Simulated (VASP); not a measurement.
# B18HN18 (a cell with a defect) in VASP: a series of runs

Runs on B18HN18 (a cell with a defect). Level: PBE. Tasks: single point.

Program: VASP 6.6.1. These are calculated values, not measurements. Logs are shortened: lines on timing, memory, paths and dates and some standing lists are left out, and cuts for length are marked.

## Step 1: The cell of the first run

The cell holds a defect, 37 atoms: a = 7.465 Å, b = 7.465 Å, c = 6.495 Å, α = 90.00°, β = 90.00°, γ = 120.00°.

## Step 2: Single point, PBE

INCAR reads:

```
ALGO = Normal
EDIFF = 1E-6
ENCUT = 520
GGA = PE
GGA_COMPAT = False
ISIF = 2
ISMEAR = -1
LASPH = True
LCHARG = True
LELF = True
LREAL = Auto
LVHAR = True
LWAVE = False
NBANDS = 96
NELECT = 144.0
NELM = 120
PREC = Accurate
SIGMA = 0.01
```

KPOINTS reads:

```
Automatic mesh
0
Gamma
  1 1 1
  0.25 0.25 0.25
```

POSCAR reads:

```
B18HN18
1.0
    7.4650312800      0.0000000000      0.0000000000
   -3.7325156400      6.4649067300      0.0000000000
    0.0000000000      0.0000000000      6.4954828800
B N H
18 18 1
Direct
    0.1089568446      0.2151179761      0.2460557803
    0.2174890187      0.1043351201      0.7530242515
    0.1090187301      0.5495591615      0.2465664128
    0.2091481674      0.4339521223      0.7485500735
    0.1094387517      0.8825135695      0.2486563452
    0.2175648016      0.7720725909      0.7539035228
    0.4424485026      0.2151432733      0.2458360703
    0.5521809798      0.1056584384      0.7585691196
    0.4428139287      0.5492663312      0.2346381557
    0.5555008811      0.4341772311      0.7472566293
    0.4424730152      0.8829481506      0.2461970847
    0.5556902658      0.7805047443      0.7472700150
    0.7761271675      0.2159009369      0.2486573203
    0.8841051857      0.1055582970      0.7568520378
    0.7768285773      0.5495572809      0.2457528017
    0.8839955808      0.4374988258      0.7589398072
    0.7768389730      0.8830149147      0.2455340046
    0.8853264304      0.7722160300      0.7527173880
    0.1067463024      0.2156295174      0.7542515484
    0.2201719132      0.1051340119      0.2474025420
    0.1068675929      0.5491256911      0.7567539922
    0.2203909207      0.4386009367      0.2424799168
    0.1072236380      0.8824155831      0.7521335641
    0.2201749238      0.7718022101      0.2482189064
    0.4407671122      0.2158208352      0.7556251566
    0.5535239177      0.1051244584      0.2486118730
    0.4402117586      0.5492282953      0.7079043162
    0.5534193001      0.4385564856      0.2412218646
    0.4405102163      0.8827549901      0.7554291546
    0.5534608774      0.7716539669      0.2416653428
    0.7737982670      0.2158563053      0.7583009509
    0.8868630625      0.1051710910      0.2482598587
    0.7738167734      0.5489081625      0.7551828226
    0.8868578597      0.4385115423      0.2489346138
    0.7740276243      0.8829558562      0.7536646998
    0.8868251340      0.7718314052      0.2469317985
    0.4381546617      0.5481729184      0.5463460286
```

Potentials or basis: VASP PAW PBE potentials, release 64 (B, N, H).

On the command line:

```
cat potpaw_PBE.64/B/POTCAR potpaw_PBE.64/N/POTCAR potpaw_PBE.64/H/POTCAR > POTCAR
mpirun -np 1 vasp_std > vasp.out
```

OUTCAR:

```text
EDIFF = 1E-6
   ENCUT = 520
   GGA = PE
   ISIF = 2
   ISMEAR = -1
   LASPH = True
   LREAL = Auto
   NELECT = 144.0
   NELM = 120
   PREC = Accurate

 ion  position               nearest neighbor table
   1  0.109  0.215  0.246-  20 1.43  32 1.44  22 1.44
   2  0.217  0.104  0.753-  23 1.43  19 1.44  25 1.44
   3  0.109  0.550  0.247-  34 1.44  24 1.44  22 1.44
   4  0.209  0.434  0.749-  21 1.41  19 1.41  27 1.52
   5  0.109  0.883  0.249-  24 1.43  36 1.44  20 1.44
   6  0.218  0.772  0.754-  23 1.43  29 1.44  21 1.44
[... 18 lines left out ...]
  25  0.441  0.216  0.756-  10 1.41   8 1.43   2 1.44
  26  0.554  0.105  0.249-   7 1.43  11 1.44  13 1.44
  27  0.440  0.549  0.708-  37 1.05  10 1.51  12 1.52   4 1.52
  28  0.553  0.439  0.241-   9 1.43  15 1.44   7 1.44
  29  0.441  0.883  0.755-  12 1.41   8 1.44   6 1.44
  30  0.553  0.772  0.242-  11 1.44   9 1.44  17 1.44
  31  0.774  0.216  0.758-  14 1.43   8 1.43  16 1.43
  32  0.887  0.105  0.248-  13 1.43   1 1.44  17 1.44
  33  0.774  0.549  0.755-  10 1.41  16 1.43  18 1.44
  34  0.887  0.439  0.249-  15 1.43   3 1.44  13 1.44
  35  0.774  0.883  0.754-  12 1.41  18 1.44  14 1.44
  36  0.887  0.772  0.247-  17 1.43  15 1.44   5 1.44
  37  0.438  0.548  0.546-  27 1.05

  LATTYP: Found a hexagonal cell.
 ALAT       =     7.4650312800
 C/A-ratio  =     0.8701213212

  Lattice vectors:

 A1 = (   7.4650312800,   0.0000000000,   0.0000000000)
 A2 = (  -3.7325156400,   6.4649067300,   0.0000000000)
 A3 = (   0.0000000000,   0.0000000000,   6.4954828800)

Analysis of symmetry for initial positions (statically):
=====================================================================
 Subroutine PRICEL returns:
 Original cell was already a primitive cell.

 Routine SETGRP: Setting up the symmetry group for a
 hexagonal supercell.

 Subroutine GETGRP returns: Found  1 space group operations
 (whereof  1 operations were pure point group operations)
 out of a pool of 24 trial point group operations.

The static configuration has the point symmetry C_1 .

Analysis of symmetry for dynamics (positions and initial velocities):
=====================================================================
 Subroutine PRICEL returns:
 Original cell was already a primitive cell.

 Routine SETGRP: Setting up the symmetry group for a
 hexagonal supercell.

 Subroutine GETGRP returns: Found  1 space group operations
 (whereof  1 operations were pure point group operations)
 out of a pool of 24 trial point group operations.

The dynamic configuration has the point symmetry C_1 .

 Subroutine INISYM returns: Found  1 space group operations
 (whereof  1 operations are pure point group operations),
 and found     1 'primitive' translations

----------------------------------------------------------------------------------------

                                     Primitive cell

  volume of cell :     313.4768

  direct lattice vectors                    reciprocal lattice vectors
     7.465031280  0.000000000  0.000000000     0.133957912  0.077340636  0.000000000
    -3.732515640  6.464906730  0.000000000     0.000000000  0.154681273  0.000000000
     0.000000000  0.000000000  6.495482880     0.000000000  0.000000000  0.153953142

  length of vectors
     7.465031280  7.465031281  6.495482880     0.154681273  0.154681273  0.153953142

  position of ions in fractional coordinates (direct lattice)
     0.108956845  0.215117976  0.246055780
     0.217489019  0.104335120  0.753024252
     0.109018730  0.549559161  0.246566413
     0.209148167  0.433952122  0.748550073
     0.109438752  0.882513569  0.248656345
     0.217564802  0.772072591  0.753903523
[... 29 lines left out ...]
     0.886825134  0.771831405  0.246931799
     0.438154662  0.548172918  0.546346029

  ion indices of the primitive-cell ions
   primitive index   ion index
                 1           1
                 2           2
                 3           3
                 4           4
                 5           5
                 6           6
[... 29 lines left out ...]
                36          36
                37          37

----------------------------------------------------------------------------------------

 KPOINTS: Automatic mesh

Automatic generation of k-mesh.
 Grid dimensions read from file:
 generate k-points for:    1    1    1

 Generating k-lattice:

  Cartesian coordinates                     Fractional coordinates (reciprocal lattice)
     0.133957912  0.077340636  0.000000000     1.000000000  0.000000000  0.000000000
     0.000000000  0.154681273  0.000000000     0.000000000  1.000000000  0.000000000
     0.000000000  0.000000000  0.153953142     0.000000000  0.000000000  1.000000000

  Length of vectors
     0.154681273  0.154681273  0.153953142

  Shift w.r.t. Gamma in fractional coordinates (k-lattice)
     0.250000000  0.250000000  0.250000000

 Subroutine IBZKPT returns following result:
[... 55 lines left out ...]
   GGA     = PE    functional components
   LHFCALC =     F    Hartree Fock is set to
   AEXX    =    0.0000 exact exchange contribution
   IVDW    =     0    specifies the selected vdW correction
   LEPSILON=     F    determine dielectric tensor
   LRPA    =     F    only Hartree local field effects (RPA)
 non-spin polarized calculation
  energy-cutoff  :      520.00
  volume of cell :      313.48
 maximum number of plane-waves:      8452
   NGX = 27   NGY = 27   NGZ = 25

 number of electron     144.0000001 magnetization

 Free energy of the ion-electron system (eV)
  ---------------------------------------------------
  ext. energy  EPLUGINS =         0.00000000
  ---------------------------------------------------
  free energy    TOTEN  =      -323.12461291 eV

  energy without entropy =     -323.12461291  energy(sigma->0) =     -323.12461291

 E-fermi :   2.6999     XC(G=0): -10.2515

 val. band max:        2.4435541937   @ k =  -0.2500  -0.2500   0.2500
 cond. band min:       6.6208951268   @ k =   0.5000   0.2500   0.2500
 fundamental gap:      4.1773409331
 Fermi energy:         2.6999117236

 k-point     1 :       0.2500    0.2500    0.2500
  band No.  band energies     occupation
      1     -15.8095      2.00000
      2     -14.8219      2.00000
      3     -14.5148      2.00000
      4     -14.4291      2.00000
      5     -13.9494      2.00000
      6     -13.8677      2.00000
[... 76 lines left out ...]
     83       9.2457      0.00000
     84       9.7652      0.00000

 k-point     2 :      -0.2500    0.5000    0.2500
  band No.  band energies     occupation
      1     -15.8099      2.00000
      2     -14.8202      2.00000
      3     -14.5169      2.00000
      4     -14.4300      2.00000
      5     -13.9482      2.00000
      6     -13.8686      2.00000
[... 76 lines left out ...]
     83       9.2737      0.00000
     84       9.7738      0.00000

 k-point     3 :       0.5000    0.2500    0.2500
  band No.  band energies     occupation
      1     -15.8099      2.00000
      2     -14.8205      2.00000
      3     -14.5165      2.00000
      4     -14.4299      2.00000
      5     -13.9490      2.00000
      6     -13.8680      2.00000
[... 76 lines left out ...]
     83       9.2683      0.00000
     84       9.7803      0.00000

 k-point     4 :      -0.2500   -0.2500    0.2500
  band No.  band energies     occupation
      1     -15.8095      2.00000
      2     -14.8219      2.00000
      3     -14.5148      2.00000
      4     -14.4291      2.00000
      5     -13.9496      2.00000
      6     -13.8677      2.00000
[... 76 lines left out ...]
     83       9.2468      0.00000
     84       9.7680      0.00000

 k-point     5 :       0.2500    0.5000    0.2500
  band No.  band energies     occupation
      1     -15.8099      2.00000
      2     -14.8203      2.00000
      3     -14.5168      2.00000
      4     -14.4299      2.00000
      5     -13.9483      2.00000
      6     -13.8686      2.00000
[... 76 lines left out ...]
     83       9.2746      0.00000
     84       9.7749      0.00000

 k-point     6 :       0.5000   -0.2500    0.2500
  band No.  band energies     occupation
      1     -15.8099      2.00000
      2     -14.8206      2.00000
      3     -14.5164      2.00000
      4     -14.4299      2.00000
      5     -13.9489      2.00000
      6     -13.8680      2.00000
[... 76 lines left out ...]
     83       9.2668      0.00000
     84       9.7767      0.00000
 [bands above 84 left out]

------------------------ aborting loop because EDIFF is reached ----------------------------------------

  FORCE on cell =-STRESS in cart. coord.  units (eV):
  Direction    XX          YY          ZZ          XY          YZ          ZX
  --------------------------------------------------------------------------------------
  -------------------------------------------------------------------------------------
  Total       18.1858482     16.9822912     -1.0291524     -1.0049364     -0.0376904     -0.0314108
  in kB       92.9477339     86.7963630     -5.2599902     -5.1362226     -0.1926352     -0.1605403
  external PRESSURE =      58.1613689 kB  Pullay stress =       0.0000000 kB

 VOLUME and BASIS-vectors are now :
 -----------------------------------------------------------------------------
  energy-cutoff  :      520.00
  volume of cell :      313.48
      direct lattice vectors                 reciprocal lattice vectors
     7.465031280  0.000000000  0.000000000     0.133957912  0.077340636  0.000000000
    -3.732515640  6.464906730  0.000000000     0.000000000  0.154681273  0.000000000
     0.000000000  0.000000000  6.495482880     0.000000000  0.000000000  0.153953142

 POSITION                                       TOTAL-FORCE (eV/Angst)
 -----------------------------------------------------------------------------------
      0.01044      1.39072      1.59825        -0.166890      0.106974     -0.003282
      1.23413      0.67452      4.89126         0.204910     -0.098841      0.001842
     -1.23741      3.55285      1.60157        -0.187916      0.100825      0.002477
     -0.05844      2.80546      4.86219         0.132411     -0.063862     -0.009667
     -2.47703      5.70537      1.61514        -0.196408      0.115752     -0.000428
     -1.25764      4.99138      4.89697         0.172954     -0.100083      0.007493
[... 29 lines left out ...]
      3.73930      4.98982      1.60394         0.190186     -0.107173      0.009599
      1.22477      3.54389      3.54878         0.009605      0.014287     -0.022756
 -----------------------------------------------------------------------------------
    total drift:                               -0.004303      0.001942      0.000359

  FREE ENERGIE OF THE ION-ELECTRON SYSTEM (eV)
  ---------------------------------------------------
  free  energy   TOTEN  =      -323.1246129088 eV

  energy  without entropy=     -323.1246129088  energy(sigma->0) =     -323.12461291
```

Wall time 6.7 min (1 thread of AMD EPYC 9R14 (Zen 4), shared host); peak memory 0.39 GiB.

Results:

- Free energy: -323.1246 eV
- Largest force: 0.264 eV/Å

Forces in eV/Å, atoms in the order of the input:
```
B   -0.167  0.107 -0.003
B    0.205 -0.099  0.002
B   -0.188  0.101  0.002
B    0.132 -0.064 -0.010
B   -0.196  0.116  0.000
B    0.173 -0.100  0.007
B   -0.176  0.105 -0.005
B    0.181 -0.142 -0.015
B   -0.166  0.099 -0.007
B    0.142 -0.091  0.054
B   -0.184  0.114  0.004
B    0.129 -0.093 -0.013
B   -0.192  0.106  0.001
B    0.166 -0.093  0.033
B   -0.183  0.102 -0.006
B    0.206 -0.092 -0.012
B   -0.176  0.104  0.002
B    0.186 -0.134  0.001
N   -0.160  0.090  0.017
N    0.178 -0.104  0.003
N   -0.183  0.034 -0.008
N    0.179 -0.105 -0.011
N   -0.226  0.136 -0.002
N    0.194 -0.106 -0.012
N   -0.226  0.091 -0.023
N    0.177 -0.102 -0.001
N   -0.093  0.044  0.002
N    0.178 -0.104  0.015
N   -0.123  0.156  0.009
N    0.166 -0.105 -0.009
N   -0.173  0.105  0.001
N    0.176 -0.108  0.003
N   -0.182  0.156 -0.011
N    0.183 -0.108 -0.005
N   -0.159  0.081  0.009
N    0.190 -0.107  0.010
H    0.010  0.014 -0.023
```

Caveat: the k points lie up to 0.97 Å⁻¹ apart; the cell carries a net charge on a neutralising background, which shifts energy and pressure; the cell is charged against a uniform background, so pressure and absolute levels hang on convention.

## Step 3: Single point, PBE

INCAR reads:

```
PREC = Accurate ; ENCUT = 520
EDIFF = 1E-6 ; ISMEAR = -1
SIGMA = 0.01 ; LREAL = Auto
LASPH = T ; NELM = 120
ALGO = Normal ; ISIF = 2
LWAVE = F ; LCHARG = F
GGA = PE ; NELECT = 144.0
NBANDS = 96 ; GGA_COMPAT = F
```

KPOINTS is that of step 2.

POSCAR reads:

```
B18HN18
1.0
    7.4650312800      0.0000000000      0.0000000000
   -3.7325156400      6.4649067300      0.0000000000
    0.0000000000      0.0000000000      6.4954828800
B N H
18 18 1
Direct
    0.1101620921      0.2166269458      0.2450553761
    0.2184055384      0.1044703394      0.7521202180
    0.1094402821      0.5495018178      0.2483217999
    0.2171637734      0.4377841968      0.7560352465
    0.1101456172      0.8831669564      0.2453280271
    0.2170662148      0.7697462945      0.7580760493
    0.4427514621      0.2161021123      0.2483197985
    0.5506374116      0.1042960136      0.7533640055
    0.4422533769      0.5487112418      0.2454222464
    0.5505445629      0.4365943884      0.7525355836
    0.4423266096      0.8831389591      0.2460371353
    0.5421540924      0.7661610920      0.7478704955
    0.7758056379      0.2165457382      0.2458445399
    0.8887575415      0.1126936599      0.7468905838
    0.7757577619      0.5487435702      0.2454148567
    0.8852457573      0.4378899988      0.7580303252
    0.7761468540      0.8829261176      0.2338418911
    0.8885819979      0.7664523568      0.7469085963
    0.1071290880      0.2151891834      0.7529668064
    0.2201124141      0.1054299820      0.2464678962
    0.1068852339      0.5481039631      0.7573634002
    0.2201573217      0.4387899344      0.2477646435
    0.1069222981      0.8811808488      0.7544407538
    0.2201443663      0.7720989967      0.2486263192
    0.4403158481      0.2146634218      0.7517157831
    0.5534733834      0.1053831135      0.2478953497
    0.4398212946      0.5478642072      0.7534788545
    0.5534571854      0.4387427566      0.2470008819
    0.4399360630      0.8813681679      0.7559051560
    0.5536792924      0.7721832980      0.2415207659
    0.7736099541      0.2149712375      0.7550303943
    0.8867804048      0.1052838082      0.2410436651
    0.7738496134      0.5480878763      0.7552500854
    0.8868196016      0.4387354866      0.2483876918
    0.7733127351      0.8814577283      0.7074026804
    0.8866893160      0.7721597864      0.2405951996
    0.7716804120      0.8804561671      0.5458114609
```

Potentials or basis: VASP PAW PBE potentials, release 64 (B, N, H).

On the command line:

```
cat potpaw_PBE.64/B/POTCAR potpaw_PBE.64/N/POTCAR potpaw_PBE.64/H/POTCAR > POTCAR
mpirun -np 1 vasp_std > vasp.out
```

Wall time 6.5 min (1 thread of AMD EPYC 9R14 (Zen 4), shared host); peak memory 0.39 GiB.

The run converged. Its results:

| Item | Value |
| --- | --- |
| Free energy | -323.1241 eV |
| Largest force | 0.267 eV/Å |

Forces on the atoms (eV/Å):
```
B   -0.182  0.106 -0.002
B    0.194 -0.134  0.000
B   -0.201  0.109 -0.001
B    0.168 -0.093  0.033
B   -0.189  0.096 -0.008
B    0.206 -0.092 -0.013
B   -0.201  0.117 -0.003
B    0.176 -0.091  0.008
B   -0.170  0.111 -0.003
B    0.219 -0.103  0.001
B   -0.192  0.101  0.003
B    0.151 -0.054 -0.020
B   -0.196  0.114  0.001
B    0.131 -0.086 -0.025
B   -0.185  0.104 -0.005
B    0.184 -0.139 -0.017
B   -0.177  0.089  0.001
B    0.148 -0.095  0.045
N   -0.171  0.082  0.016
N    0.199 -0.106  0.011
N   -0.179  0.102  0.009
N    0.185 -0.115  0.005
N   -0.185  0.149 -0.003
N    0.187 -0.103 -0.009
N   -0.229  0.138 -0.006
N    0.199 -0.104 -0.014
N   -0.172  0.088  0.021
N    0.188 -0.112  0.002
N   -0.189  0.032 -0.003
N    0.185 -0.100 -0.006
N   -0.131  0.158  0.011
N    0.173 -0.106 -0.007
N   -0.226  0.088 -0.020
N    0.183 -0.106 -0.003
N   -0.100  0.043  0.002
N    0.190 -0.101  0.017
H    0.006  0.013 -0.016
```

Levels at points of the mesh, in eV from the Fermi level:
| k point | band 68 | band 69 | band 70 | band 71 | band 72 | band 73 | band 74 | band 75 | band 76 | band 77 |
| --- | --- | --- | --- | --- | --- | --- | --- | --- | --- | --- |
| (0.25, 0.25, 0.25) | -1.18 | -0.76 | -0.63 | -0.52 | -0.26 | 3.93 | 4.33 | 4.55 | 4.94 | 5.32 |

Caveat: the k points lie up to 0.97 Å⁻¹ apart; the cell carries a net charge on a neutralising background, which shifts energy and pressure; the cell is charged against a uniform background, so pressure and absolute levels hang on convention.
